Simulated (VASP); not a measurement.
# Na2WO4 (P1) in VASP: further runs

The runs below take Na2WO4 through single point, with PBEsol.

All numbers are computed with VASP 6.6.1; they aren't measurements. Logs are shortened: lines on timing, memory, paths and dates and some standing lists are left out, and cuts for length are marked.

## Step 1: The cell of the first run

The typed cell holds 14 atoms: a = 6.520 Å, b = 6.520 Å, c = 6.520 Å, α = 60.00°, β = 60.00°, γ = 60.00°.

## Step 2: Single point, PBEsol

The input, INCAR:

```
  PREC = Accurate
  ENCUT = 520
  EDIFF = 1E-6
  ISMEAR = -1
  SIGMA = 0.05
  LREAL = False
  LASPH = True
  NELM = 100
  ALGO = Normal
  ISIF = 2
  LWAVE = False
  LCHARG = False
  GGA = PS
  NBANDS = 65
```

The input, KPOINTS:

```
regular mesh
0
Gamma
  2 2 2
```

The input, POSCAR:

```
Na2WO4
1.0
    0.0000000000      4.6105190000      4.6105190000
    4.6105190000      0.0000000000      4.6105190000
    4.6105190000      4.6105190000      0.0000000000
Na W O
4 2 8
Direct
    0.5970911301      0.6672784561      0.6171756368
    0.1303866224      0.6449707723      0.6217412834
    0.6244307853      0.5970585958      0.1406457711
    0.6059079249      0.1246822755      0.6411317251
    0.0056718127      0.0059103975      0.0046090256
    0.2478788180      0.2404393085      0.2429336047
    0.8765173726      0.9005276846      0.9104181113
    0.9188011154      0.3631803708      0.3668675913
    0.8957559876      0.8974260815      0.3415233730
    0.3589400673      0.8990094174      0.3618247750
    0.3378469973      0.8970682043      0.8614756820
    0.3807922709      0.3349406000      0.3508390270
    0.8989009697      0.3403955173      0.9007228904
    0.3522163123      0.3605667822      0.9047788329
```

Potentials or basis: VASP PAW PBE potentials, release 64 (Na_pv, W_sv, O).

On the command line:

```console
$ cat potpaw_PBE.64/Na_pv/POTCAR potpaw_PBE.64/W_sv/POTCAR potpaw_PBE.64/O/POTCAR > POTCAR
$ mpirun -np 1 vasp_std > vasp.out
```

OUTCAR:

```text
PREC = Accurate
   ENCUT = 520
   EDIFF = 1E-6
   ISMEAR = -1
   LREAL = False
   LASPH = True
   NELM = 100
   ISIF = 2
   GGA = PS

 ion  position               nearest neighbor table
   1  0.597  0.667  0.617-  11 2.19  10 2.28
   2  0.130  0.645  0.622-  10 2.23  14 2.35   9 2.38
   3  0.624  0.597  0.141-  13 2.30  12 2.35
   4  0.606  0.125  0.641-  11 2.30  14 2.31
   5  0.006  0.006  0.005-   7 1.75  11 1.78  13 1.78   9 1.79
   6  0.248  0.240  0.243-   8 1.76  12 1.79  14 1.80  10 1.82
   7  0.877  0.901  0.910-   5 1.75
   8  0.919  0.363  0.367-   6 1.76
   9  0.896  0.897  0.342-   5 1.79   2 2.38
  10  0.359  0.899  0.362-   6 1.82   2 2.23   1 2.28
  11  0.338  0.897  0.861-   5 1.78   1 2.19   4 2.30
  12  0.381  0.335  0.351-   6 1.79   3 2.35
  13  0.899  0.340  0.901-   5 1.78   3 2.30
  14  0.352  0.361  0.905-   6 1.80   4 2.31   2 2.35

  LATTYP: Found a face centered cubic cell.
 ALAT       =     9.2210380000

  Lattice vectors:

 A1 = (   0.0000000000,   4.6105190000,   4.6105190000)
 A2 = (   4.6105190000,   0.0000000000,   4.6105190000)
 A3 = (   4.6105190000,   4.6105190000,   0.0000000000)

Analysis of symmetry for initial positions (statically):
=====================================================================
 Subroutine PRICEL returns:
 Original cell was already a primitive cell.

 Routine SETGRP: Setting up the symmetry group for a
 face centered cubic supercell.

 Subroutine GETGRP returns: Found  1 space group operations
 (whereof  1 operations were pure point group operations)
 out of a pool of 48 trial point group operations.

The static configuration has the point symmetry C_1 .

Analysis of symmetry for dynamics (positions and initial velocities):
=====================================================================
 Subroutine PRICEL returns:
 Original cell was already a primitive cell.

 Routine SETGRP: Setting up the symmetry group for a
 face centered cubic supercell.

 Subroutine GETGRP returns: Found  1 space group operations
 (whereof  1 operations were pure point group operations)
 out of a pool of 48 trial point group operations.

The dynamic configuration has the point symmetry C_1 .

 Subroutine INISYM returns: Found  1 space group operations
 (whereof  1 operations are pure point group operations),
 and found     1 'primitive' translations

----------------------------------------------------------------------------------------

                                     Primitive cell

  volume of cell :     196.0105

  direct lattice vectors                    reciprocal lattice vectors
     0.000000000  4.610519000  4.610519000    -0.108447661  0.108447661  0.108447661
     4.610519000  0.000000000  4.610519000     0.108447661 -0.108447661  0.108447661
     4.610519000  4.610519000  0.000000000     0.108447661  0.108447661 -0.108447661

  length of vectors
     6.520258499  6.520258499  6.520258499     0.187836858  0.187836858  0.187836858

  position of ions in fractional coordinates (direct lattice)
     0.597091130  0.667278456  0.617175637
     0.130386622  0.644970772  0.621741283
     0.624430785  0.597058596  0.140645771
     0.605907925  0.124682275  0.641131725
     0.005671813  0.005910398  0.004609026
     0.247878818  0.240439309  0.242933605
     0.876517373  0.900527685  0.910418111
     0.918801115  0.363180371  0.366867591
     0.895755988  0.897426082  0.341523373
     0.358940067  0.899009417  0.361824775
     0.337846997  0.897068204  0.861475682
     0.380792271  0.334940600  0.350839027
     0.898900970  0.340395517  0.900722890
     0.352216312  0.360566782  0.904778833

  ion indices of the primitive-cell ions
   primitive index   ion index
                 1           1
                 2           2
                 3           3
                 4           4
                 5           5
                 6           6
                 7           7
                 8           8
                 9           9
                10          10
                11          11
                12          12
                13          13
                14          14

----------------------------------------------------------------------------------------

 KPOINTS: regular mesh

Automatic generation of k-mesh.
 Grid dimensions read from file:
 generate k-points for:    2    2    2

 Generating k-lattice:

  Cartesian coordinates                     Fractional coordinates (reciprocal lattice)
    -0.054223830  0.054223830  0.054223830     0.500000000  0.000000000  0.000000000
     0.054223830 -0.054223830  0.054223830     0.000000000  0.500000000  0.000000000
     0.054223830  0.054223830 -0.054223830     0.000000000  0.000000000  0.500000000

  Length of vectors
     0.093918429  0.093918429  0.093918429

  Shift w.r.t. Gamma in fractional coordinates (k-lattice)
     0.000000000  0.000000000  0.000000000

 Subroutine IBZKPT returns following result:
[... 88 lines left out ...]
      1     -72.7829      2.00000
      2     -72.6004      2.00000
      3     -37.2746      2.00000
      4     -37.2180      2.00000
      5     -37.1833      2.00000
      6     -37.1379      2.00000
[... 56 lines left out ...]
     63       8.3311      0.00000
     64       9.4747      0.00000

 k-point     2 :       0.5000    0.0000    0.0000
  band No.  band energies     occupation
      1     -72.7829      2.00000
      2     -72.6004      2.00000
      3     -37.2746      2.00000
      4     -37.2181      2.00000
      5     -37.1833      2.00000
      6     -37.1379      2.00000
[... 56 lines left out ...]
     63       7.9800      0.00000
     64       8.1421      0.00000

 k-point     3 :       0.0000    0.5000    0.0000
  band No.  band energies     occupation
      1     -72.7829      2.00000
      2     -72.6004      2.00000
      3     -37.2747      2.00000
      4     -37.2180      2.00000
      5     -37.1833      2.00000
      6     -37.1379      2.00000
[... 56 lines left out ...]
     63       7.9156      0.00000
     64       8.2380      0.00000

 k-point     4 :       0.0000    0.0000    0.5000
  band No.  band energies     occupation
      1     -72.7829      2.00000
      2     -72.6004      2.00000
      3     -37.2747      2.00000
      4     -37.2180      2.00000
      5     -37.1834      2.00000
      6     -37.1378      2.00000
[... 56 lines left out ...]
     63       8.0016      0.00000
     64       8.2120      0.00000

 k-point     5 :       0.5000    0.5000    0.5000
  band No.  band energies     occupation
      1     -72.7829      2.00000
      2     -72.6004      2.00000
      3     -37.2746      2.00000
      4     -37.2180      2.00000
      5     -37.1833      2.00000
      6     -37.1380      2.00000
[... 56 lines left out ...]
     63       7.9129      0.00000
     64       7.9942      0.00000

 k-point     6 :       0.5000    0.5000    0.0000
  band No.  band energies     occupation
      1     -72.7829      2.00000
      2     -72.6004      2.00000
      3     -37.2746      2.00000
      4     -37.2181      2.00000
      5     -37.1833      2.00000
      6     -37.1380      2.00000
[... 56 lines left out ...]
     63       7.8600      0.00000
     64       8.1392      0.00000

 k-point     7 :       0.0000    0.5000    0.5000
  band No.  band energies     occupation
      1     -72.7829      2.00000
      2     -72.6004      2.00000
      3     -37.2747      2.00000
      4     -37.2180      2.00000
      5     -37.1833      2.00000
      6     -37.1379      2.00000
[... 56 lines left out ...]
     63       7.8313      0.00000
     64       8.1659      0.00000

 k-point     8 :       0.5000    0.0000    0.5000
  band No.  band energies     occupation
      1     -72.7829      2.00000
      2     -72.6004      2.00000
      3     -37.2746      2.00000
      4     -37.2181      2.00000
      5     -37.1834      2.00000
      6     -37.1378      2.00000
[... 56 lines left out ...]
     63       7.8870      0.00000
     64       7.9979      0.00000
 [bands above 64 left out]

------------------------ aborting loop because EDIFF is reached ----------------------------------------

  FORCE on cell =-STRESS in cart. coord.  units (eV):
  Direction    XX          YY          ZZ          XY          YZ          ZX
  --------------------------------------------------------------------------------------
  -------------------------------------------------------------------------------------
  Total        2.2426024      1.9844423      2.0655463     -0.1118159      2.4552107     -0.2954913
  in kB       18.3308849     16.2207011     16.8836399     -0.9139757     20.0687308     -2.4153267
  external PRESSURE =      17.1450753 kB  Pullay stress =       0.0000000 kB

 VOLUME and BASIS-vectors are now :
 -----------------------------------------------------------------------------
  energy-cutoff  :      520.00
  volume of cell :      196.01
      direct lattice vectors                 reciprocal lattice vectors
     0.000000000  4.610519000  4.610519000    -0.108447661  0.108447661  0.108447661
     4.610519000  0.000000000  4.610519000     0.108447661 -0.108447661  0.108447661
     4.610519000  4.610519000  0.000000000     0.108447661  0.108447661 -0.108447661

 POSITION                                       TOTAL-FORCE (eV/Angst)
 -----------------------------------------------------------------------------------
      5.92200      5.59840      5.82940        -0.594002      0.389734      0.026502
      5.84020      3.46770      3.57480         0.016927     -0.110481     -0.525779
      3.40120      3.52740      5.63170         0.074150     -0.109754      0.246507
      3.53080      5.74950      3.36840        -0.111484      0.122266      0.262370
      0.04850      0.04740      0.05340         1.080748      0.088288      0.121671
      2.22860      2.26290      2.25140        -0.818801      1.318049      0.725707
      8.34940      8.23870      8.19310        -1.024221     -1.210805     -1.041274
      3.36590      5.92760      5.91060         0.875298     -0.808209     -0.887843
      5.71220      5.70450      8.26750         0.118679      0.545093     -0.291248
      5.81310      3.32310      5.79980         0.028414     -0.503547      0.304517
      8.10780      5.52950      5.69360        -0.241429      1.070959      0.350974
      3.16180      3.37320      3.29990         0.325041     -0.145220      0.191481
      5.72220      8.29720      5.71380         0.185962     -0.681279      0.379706
      5.83390      5.79540      3.28630         0.084718      0.034908      0.136709
 -----------------------------------------------------------------------------------
    total drift:                               -0.000492     -0.000241      0.000253

  FREE ENERGIE OF THE ION-ELECTRON SYSTEM (eV)
  ---------------------------------------------------
  free  energy   TOTEN  =      -104.3100410051 eV

  energy  without entropy=     -104.3100410051  energy(sigma->0) =     -104.31004101
```

Run time: 64 s. Hardware: 1 thread of AMD EPYC 9R45 (Zen 5), shared host; peak memory 0.32 GiB.

What came out:

| Item | Value |
| --- | --- |
| Free energy | -104.3100 eV |
| Pressure | 1.7 GPa |
| Largest force | 1.897 eV/Å |
| Band gap on the k mesh | 4.73 eV |

Forces on the atoms (eV/Å):
```
Na  -0.594  0.390  0.027
Na   0.017 -0.110 -0.526
Na   0.074 -0.110  0.247
Na  -0.111  0.122  0.262
W    1.081  0.088  0.122
W   -0.819  1.318  0.726
O   -1.024 -1.211 -1.041
O    0.875 -0.808 -0.888
O    0.119  0.545 -0.291
O    0.028 -0.504  0.305
O   -0.241  1.071  0.351
O    0.325 -0.145  0.191
O    0.186 -0.681  0.380
O    0.085  0.035  0.137
```

Caveat: the k points lie up to 0.59 Å⁻¹ apart; the PAW data sets were made with another functional, which shifts forces and pressure a little; spin-orbit coupling is left out, which moves the levels of the heavy elements. A k mesh can miss the band edges.

## Step 3: Single point, PBEsol

The input, INCAR:

```
PREC = Accurate
ENCUT = 520
EDIFF = 1E-7
ISMEAR = -1
SIGMA = 0.05
LREAL = F
LASPH = T
NELM = 100
ALGO = Normal
ISIF = 2
LWAVE = F
LCHARG = F
GGA = PS
NBANDS = 65
```

KPOINTS is that of step 2.

The input, POSCAR:

```
Na2WO4
1.0
    0.0000000000      4.6105190000      4.6105190000
    4.6105190000      0.0000000000      4.6105190000
    4.6105190000      4.6105190000      0.0000000000
Na W O
4 2 8
Direct
    0.6703475249      0.5955620181      0.6094866977
    0.0933951254      0.6287578470      0.6533754660
    0.6293868434      0.6200386551      0.1198780441
    0.6349393637      0.1285972360      0.6362841147
    0.0027003468      0.0122003618      0.0095976180
    0.2475534750      0.2402657922      0.2386607668
    0.8889454745      0.8989877278      0.8913530125
    0.8983912657      0.3489520377      0.3706849489
    0.8876874816      0.8977080454      0.3490930197
    0.3561421176      0.9161007687      0.3182288155
    0.3358515603      0.8763330115      0.9275419969
    0.3586147243      0.3443863912      0.3541683702
    0.8842822251      0.3490062616      0.8741532136
    0.3468481531      0.3790354188      0.9073273530
```

Potentials or basis: VASP PAW PBE potentials, release 64 (Na_pv, W_sv, O).

On the command line:

```console
$ cat potpaw_PBE.64/Na_pv/POTCAR potpaw_PBE.64/W_sv/POTCAR potpaw_PBE.64/O/POTCAR > POTCAR
$ mpirun -np 1 vasp_std > vasp.out
```

It took 70 s on 1 thread of AMD EPYC 9R45 (Zen 5), shared host; peak memory 0.33 GiB.

The run converged. Its results:

```yaml
Free_energy: -103.9858 eV
Pressure: 0.7 GPa
Largest_force: 3.653 eV/Å
Band_gap_on_the_k_mesh: 4.53 eV
```

Forces on the atoms (eV/Å):
```
Na   0.355 -0.534 -0.106
Na  -0.299  0.120  0.600
Na   0.066  0.214 -0.204
Na  -0.010 -0.240 -0.329
W   -0.999 -0.548 -1.914
W    2.716 -2.344 -0.687
O    0.696  1.054  0.640
O   -0.960  0.533  1.136
O   -0.163 -0.571 -0.005
O   -1.147  1.968 -1.287
O   -0.418 -0.764  0.553
O    0.740  1.202  0.629
O    0.312  0.614  0.207
O   -0.888 -0.704  0.767
```

Stress tensor (GPa, compression positive):
```
 1.14  0.02  1.92
 0.02  0.47 -1.74
 1.92 -1.74  0.47
```

Levels at points of the mesh, in eV from the valence-band top:
```csv
k point,band 49,band 50,band 51,band 52,band 53,band 54,band 55,band 56
"(0.00, 0.00, 0.00)",-0.22,-0.12,-0.07,0.00,4.53,4.74,5.07,5.28
"(0.50, 0.00, 0.00)",-0.24,-0.22,-0.11,-0.10,4.82,4.94,5.39,5.48
"(0.00, 0.50, 0.00)",-0.37,-0.27,-0.21,-0.10,4.82,4.95,5.32,5.47
"(0.00, 0.00, 0.50)",-0.31,-0.30,-0.16,-0.06,4.79,4.98,5.37,5.52
"(0.50, 0.50, 0.50)",-0.23,-0.17,-0.14,-0.10,4.81,5.00,5.24,5.46
"(0.50, 0.50, 0.00)",-0.35,-0.31,-0.17,-0.12,4.72,5.12,5.29,5.45
"(0.00, 0.50, 0.50)",-0.42,-0.29,-0.18,-0.08,4.76,5.11,5.21,5.55
"(0.50, 0.00, 0.50)",-0.38,-0.31,-0.15,-0.12,4.87,4.98,5.18,5.59
```

Caveat: the k points lie up to 0.59 Å⁻¹ apart; the PAW data sets were made with another functional, which shifts forces and pressure a little; spin-orbit coupling is left out, which moves the levels of the heavy elements.

## Step 4: Single point, PBEsol

The input, INCAR:

```
  ALGO = Normal
  EDIFF = 1E-6
  ENCUT = 520
  GGA = PS
  ISIF = 2
  ISMEAR = -1
  LASPH = T
  LCHARG = T
  LELF = T
  LREAL = F
  LVHAR = T
  LWAVE = F
  NBANDS = 65
  NELM = 100
  PREC = Accurate
  SIGMA = 0.05
```

The input, KPOINTS:

```
k-points
0
Gamma
  2 2 2
```

The input, POSCAR:

```
Na2WO4
1.0
    0.0000000000      4.6105190000      4.6105190000
    4.6105190000      0.0000000000      4.6105190000
    4.6105190000      4.6105190000      0.0000000000
Na W O
4 2 8
Direct
    0.6530392782      0.5906384943      0.6064284737
    0.1549933966      0.6345489521      0.6019278958
    0.6093674053      0.6335078545      0.1274693803
    0.6198326045      0.1189996180      0.6262743956
   -0.0047608523      0.0031124479      0.0143910046
    0.2492235690      0.2477920599      0.2384004924
    0.9096589777      0.8873404491      0.8869283480
    0.9206338809      0.3571181466      0.3251043971
    0.8738387153      0.8814300516      0.3461323985
    0.3708042413      0.9074466454      0.3864423940
    0.3278372782      0.9297217949      0.8817011707
    0.3227402381      0.3749686315      0.3771809638
    0.8823952358      0.3352767877      0.9193975776
    0.4022540629      0.3485290918      0.8993130708
```

On the command line:

```console
$ cat potpaw_PBE.64/Na_pv/POTCAR potpaw_PBE.64/W_sv/POTCAR potpaw_PBE.64/O/POTCAR > POTCAR
$ mpirun -np 1 vasp_std > vasp.out
```

Wall time 67 s (1 thread of AMD EPYC 9R45 (Zen 5), shared host); peak memory 0.32 GiB.

It converged, with:

```
Free energy            : -104.0601 eV
Pressure               : 1.0 GPa
Largest force          : 3.090 eV/Å
Band gap on the k mesh : 4.54 eV
```

Forces in eV/Å, atoms in the order of the input:
```
Na   0.387  0.263  0.327
Na   0.458 -0.050 -0.576
Na  -0.196 -0.154  0.190
Na  -0.234  0.015  0.069
W   -0.151  0.039  1.324
W   -0.501  2.646  1.515
O   -1.120 -1.378 -1.125
O    0.827 -0.767 -0.997
O    0.820  1.299 -0.789
O   -0.038 -1.210  0.501
O   -0.486  1.213 -0.153
O   -0.922 -0.691 -0.118
O    0.582 -1.277  0.460
O    0.574  0.053 -0.628
```

Stress tensor (GPa, compression positive):
```
 1.01 -0.47 -0.57
-0.47  1.01  1.50
-0.57  1.50  1.11
```

Levels at points of the mesh, in eV from the valence-band top:
```
           k point  band 48  band 49  band 50  band 51  band 52  band 53  band 54  band 55  band 56  band 57
(0.00, 0.00, 0.00)    -0.25    -0.24    -0.09    -0.08     0.00     4.54     4.84     4.86     5.40     5.67
(0.50, 0.00, 0.00)    -0.40    -0.35    -0.23    -0.17    -0.04     4.81     4.92     5.34     5.68     5.78
(0.00, 0.50, 0.00)    -0.30    -0.27    -0.23    -0.16    -0.10     4.81     4.94     5.35     5.63     5.80
(0.00, 0.00, 0.50)    -0.29    -0.28    -0.27    -0.16    -0.09     4.84     4.93     5.32     5.66     5.72
(0.50, 0.50, 0.50)    -0.32    -0.27    -0.19    -0.16    -0.06     4.83     4.91     5.35     5.59     5.71
(0.50, 0.50, 0.00)    -0.44    -0.38    -0.28    -0.19    -0.09     4.77     4.98     5.36     5.67     5.91
(0.00, 0.50, 0.50)    -0.40    -0.34    -0.27    -0.22    -0.12     4.79     5.00     5.34     5.63     5.78
(0.50, 0.00, 0.50)    -0.47    -0.38    -0.29    -0.14    -0.08     4.76     5.04     5.26     5.71     5.84
```

Caveat: the k points lie up to 0.59 Å⁻¹ apart; the PAW data sets were made with another functional, which shifts forces and pressure a little; spin-orbit coupling is left out, which moves the levels of the heavy elements.

## Step 5: The runs side by side

| cell | gap on the mesh (eV) | pressure (GPa) | largest force (eV/Å) |
| --- | --- | --- | --- |
| as given, atomic positions A | 4.73 | 1.7 | 1.90 |
| as given, atomic positions B | 4.53 | 0.7 | 3.65 |
| as given, atomic positions C | 4.54 | 1.0 | 3.09 |

Alike in all rows: task single point; level PBEsol; potentials or basis VASP PAW PBE potentials, release 64 (Na_pv, W_sv, O); no spin polarisation; k mesh 2 × 2 × 2; cutoff (eV) 520; smearing fermi-dirac 0.05 eV.

Caveats: all runs use coarse meshes; the PAW data sets were made with another functional, which shifts forces and pressure a little; spin-orbit coupling is left out, which moves the levels of the heavy elements.

Total energies depend on the potentials used, so only differences within one code and one set of settings carry meaning.
